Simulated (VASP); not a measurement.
# InAg (Pm-3m) in VASP: a series of runs, part 2 of 2

VASP 6.6.1.

## Step 3: Single point, BLYP

INCAR

```
SYSTEM = InAg
AGGAC = 1.0
AGGAX = 1.0
ALDAC = 0.0
ALDAX = 1.0
ALGO = Normal
EDIFF = 1E-6
ENCUT = 500
GGA = B5
GGA_COMPAT = .False.
ISIF = 2
ISMEAR = -1
LASPH = .True.
LCHARG = .False.
LREAL = .False.
LWAVE = .False.
NBANDS = 19
NELM = 120
PREC = Accurate
SIGMA = 0.01
```

KPOINTS

```
k-points
0
Gamma
  4 4 4
  0 0 0
```

POSCAR

```
InAg
1.0
    3.4647890000      0.0000000000      0.0000000000
    0.0000000000      3.4647890000      0.0000000000
    0.0000000000      0.0000000000      3.4647890000
In Ag
1 1
Direct
    0.5000000000      0.5000000000      0.5000000000
    0.0000000000      0.0000000000      0.0000000000
```

Potentials or basis: VASP PAW PBE potentials, release 64 (In_d, Ag).

Launch:

```
$ cat potpaw_PBE.64/In_d/POTCAR potpaw_PBE.64/Ag/POTCAR > POTCAR
$ mpirun -np 1 vasp_std > vasp.out
```

OUTCAR:

```text
SYSTEM = InAg
   EDIFF = 1E-6
   ENCUT = 500
   GGA = B5
   ISIF = 2
   ISMEAR = -1
   LASPH = .True.
   LREAL = .False.
   NELM = 120
   PREC = Accurate

 ion  position               nearest neighbor table
   1  0.500  0.500  0.500-   2 3.00   2 3.00   2 3.00   2 3.00   2 3.00   2 3.00   2 3.00   2 3.00

   2  0.000  0.000  0.000-   1 3.00   1 3.00   1 3.00   1 3.00   1 3.00   1 3.00   1 3.00   1 3.00

  LATTYP: Found a simple cubic cell.
 ALAT       =     3.4647890000

  Lattice vectors:

 A1 = (   3.4647890000,   0.0000000000,   0.0000000000)
 A2 = (   0.0000000000,   3.4647890000,   0.0000000000)
 A3 = (   0.0000000000,   0.0000000000,   3.4647890000)

Analysis of symmetry for initial positions (statically):
=====================================================================
 Subroutine PRICEL returns:
 Original cell was already a primitive cell.

 Routine SETGRP: Setting up the symmetry group for a
 simple cubic supercell.

 Subroutine GETGRP returns: Found 48 space group operations
 (whereof 48 operations were pure point group operations)
 out of a pool of 48 trial point group operations.

[... 143 lines left out ...]
  free energy    TOTEN  =        -3.50418498 eV

  energy without entropy =       -3.50310868  energy(sigma->0) =       -3.50364683

 E-fermi :   9.2455     XC(G=0): -10.6929

 val. band max:        9.1179464194   @ k =   0.2500   0.2500   0.0000
 cond. band min:       9.2694699976   @ k =   0.2500   0.2500   0.0000
 fundamental gap:      0.1515235782
 Fermi energy:         9.2454893636

 k-point     1 :       0.0000    0.0000    0.0000
  band No.  band energies     occupation
      1      -5.8358      2.00000
      2      -5.8358      2.00000
      3      -5.5950      2.00000
      4      -5.5950      2.00000
      5      -5.5950      2.00000
      6      -0.3672      2.00000
[... 197 lines left out ...]
      6       3.0881      2.00000
[... 11 lines left out ...]
     18      12.0344      0.00000
     19      32.1481      0.00000

------------------------ aborting loop because EDIFF is reached ----------------------------------------

  FORCE on cell =-STRESS in cart. coord.  units (eV):
  Direction    XX          YY          ZZ          XY          YZ          ZX
  --------------------------------------------------------------------------------------
  -------------------------------------------------------------------------------------
  Total        1.5781932      1.5781932      1.5781932      0.0000000      0.0000000     -0.0000000
  in kB       60.7911514     60.7911514     60.7911514      0.0000000      0.0000000     -0.0000000
  external PRESSURE =      60.7911514 kB  Pullay stress =       0.0000000 kB

 VOLUME and BASIS-vectors are now :
 -----------------------------------------------------------------------------
  energy-cutoff  :      500.00
  volume of cell :       41.59
      direct lattice vectors                 reciprocal lattice vectors
     3.464789000  0.000000000  0.000000000     0.288617864  0.000000000  0.000000000
     0.000000000  3.464789000  0.000000000     0.000000000  0.288617864  0.000000000
     0.000000000  0.000000000  3.464789000     0.000000000  0.000000000  0.288617864

 POSITION                                       TOTAL-FORCE (eV/Angst)
 -----------------------------------------------------------------------------------
      1.73239      1.73239      1.73239         0.000000      0.000000      0.000000
      0.00000      0.00000      0.00000         0.000000      0.000000      0.000000
 -----------------------------------------------------------------------------------
    total drift:                                0.000000      0.000000      0.000000

  FREE ENERGIE OF THE ION-ELECTRON SYSTEM (eV)
  ---------------------------------------------------
  free  energy   TOTEN  =        -3.5041849753 eV

  energy  without entropy=       -3.5031086771  energy(sigma->0) =       -3.50364683
```

OSZICAR:

```text
N       E                     dE             d eps       ncg     rms          rms(c)
DAV:   1     0.178411275840E+03    0.17841E+03   -0.11859E+04   388   0.154E+03
DAV:   2     0.561754593642E+01   -0.17279E+03   -0.16706E+03   391   0.362E+02
DAV:   3    -0.374226579794E+01   -0.93598E+01   -0.91142E+01   429   0.877E+01
DAV:   4    -0.393774746682E+01   -0.19548E+00   -0.19539E+00   447   0.117E+01
DAV:   5    -0.394654355441E+01   -0.87961E-02   -0.87959E-02   525   0.247E+00    0.546E+00
DAV:   6    -0.352897500897E+01    0.41757E+00   -0.20145E+00   424   0.127E+01    0.346E+00
DAV:   7    -0.351106422692E+01    0.17911E-01   -0.55542E-02   465   0.315E+00    0.180E+00
DAV:   8    -0.350455741461E+01    0.65068E-02   -0.89537E-03   516   0.130E+00    0.325E-01
DAV:   9    -0.350419383229E+01    0.36358E-03   -0.16776E-03   483   0.664E-01    0.113E-01
DAV:  10    -0.350418284721E+01    0.10985E-04   -0.19597E-04   449   0.138E-01    0.228E-02
DAV:  11    -0.350418353115E+01   -0.68393E-06   -0.11811E-05   505   0.396E-02    0.995E-03
DAV:  12    -0.350418490779E+01   -0.13766E-05   -0.10655E-06   324   0.890E-03    0.207E-03
DAV:  13    -0.350418497530E+01   -0.67501E-07   -0.15018E-07   223   0.449E-03
   1 F= -.35041850E+01 E0= -.35036468E+01  d E =-.107630E-02
```

stdout:

```text
POSCAR found type information on POSCAR InAg
 POSCAR found :  2 types and       2 ions
 scaLAPACK will be used
 -----------------------------------------------------------------------------
|                                                                             |
|                                                                             |
|     You enforced a specific xc type in the INCAR file but a different       |
|     I HOPE YOU KNOW WHAT YOU ARE DOING!                                     |
|                                                                             |
 -----------------------------------------------------------------------------

 LDA part: xc-table for (Slater(with rela. corr.)+VWN5), standard interpolation
 POSCAR, INCAR and KPOINTS ok, starting setup
 FFT: planning ... GRIDC
 FFT: planning ... GRID_SOFT
 FFT: planning ... GRID
 WAVECAR not read
 entering main loop
```

It took 16 s on 1 thread of Intel Xeon Platinum 8488C (Sapphire Rapids), shared host; peak memory 0.15 GiB.

What came out:

```yaml
Free_energy: -3.5042 eV
Pressure: 6.1 GPa
Band_gap_on_the_k_mesh: zero (bands 12 and 13 overlap by 4.52 eV)
```

Levels at points of the mesh, in eV from the Fermi level:
```csv
k point,band 10,band 11,band 12,band 13,band 14,band 15
"(0.00, 0.00, 0.00)",-4.97,-4.97,2.99,2.99,2.99,5.71
"(0.50, 0.00, 0.00)",-5.43,-5.00,-3.73,6.97,6.97,8.42
"(0.50, 0.50, 0.00)",-4.65,-2.51,-2.51,-1.53,0.10,7.50
"(0.50, 0.50, 0.50)",-4.63,-1.57,2.17,2.17,2.17,2.57
```

Caveat: the k points lie up to 0.45 Å⁻¹ apart, too coarse for converged energies and pressures of a metal; the PAW data sets were made with another functional, which shifts forces and pressure a little; spin-orbit coupling is left out, which moves the levels of the heavy elements.

## Step 4: Single point, PBEsol

INCAR

```
SYSTEM = InAg
ALGO     = Normal         ! electronic algorithm
EDIFF    = 1E-6           ! SCF threshold, eV
ENCUT    = 500            ! plane-wave cutoff, eV
GGA      = PS             ! functional
GGA_COMPAT= .False.      
ISIF     = 2              ! what is computed and relaxed
ISMEAR   = -1             ! smearing method
LASPH    = .True.         ! aspherical terms in the spheres
LCHARG   = .False.        ! write CHGCAR
LREAL    = .False.        ! projectors in reciprocal space
LWAVE    = .False.        ! write WAVECAR
NBANDS   = 19             ! bands
NELM     = 120            ! most SCF steps
PREC     = Accurate       ! precision mode
SIGMA    = 0.01           ! smearing width, eV
```

KPOINTS is that of step 3.

POSCAR is that of step 3.

Launch:

```
$ cat potpaw_PBE.64/In_d/POTCAR potpaw_PBE.64/Ag/POTCAR > POTCAR
$ mpirun -np 1 vasp_std > vasp.out
```

Run time: 10 s. Hardware: 1 thread of Intel Xeon Platinum 8488C (Sapphire Rapids), shared host; peak memory 0.15 GiB.

The run converged. Its results:

| Quantity | Value |
| --- | --- |
| Free energy | -6.0632 eV |
| Pressure | -4.1 GPa |
| Band gap on the k mesh | zero (bands 12 and 13 overlap by 4.36 eV) |

Levels at points of the mesh, in eV from the Fermi level:
```
           k point  band 9  band 10  band 11  band 12  band 13  band 14  band 15  band 16
(0.00, 0.00, 0.00)   -4.90    -4.90    -4.90     2.92     2.92     2.92     5.87     8.10
(0.50, 0.00, 0.00)   -5.38    -5.38    -4.93    -3.73     6.99     6.99     8.31     8.31
(0.50, 0.50, 0.00)   -5.11    -4.57    -2.71    -2.71    -1.44     0.04     7.60     9.75
(0.50, 0.50, 0.50)   -4.55    -4.55    -1.41     2.06     2.06     2.06     2.31     2.31
```

Caveat: the k points lie up to 0.45 Å⁻¹ apart, too coarse for converged energies and pressures of a metal; the PAW data sets were made with another functional, which shifts forces and pressure a little; spin-orbit coupling is left out, which moves the levels of the heavy elements.

## Step 5: Summary

```tsv
level	potentials or basis	gap on the mesh (eV)	pressure (GPa)
LDA	VASP PAW LDA potentials, release 64 (In_d, Ag)	none	-7.0
BLYP	VASP PAW PBE potentials, release 64 (In_d, Ag)	none	6.1
PBEsol	VASP PAW PBE potentials, release 64 (In_d, Ag)	none	-4.1
```

Alike in all rows: task single point; no spin polarisation; cell as given; k mesh 4 × 4 × 4; cutoff (eV) 500; smearing fermi-dirac 0.01 eV.

Caveats: all runs use coarse meshes; spin-orbit coupling is left out, which moves the levels of the heavy elements; the PAW data sets were made with another functional, which shifts forces and pressure a little (at least some runs).

Total energies depend on the potentials used, so only differences within one code and one set of settings carry meaning.

The gap in the log of VASP goes by the Fermi energy; the results here count the filled bands.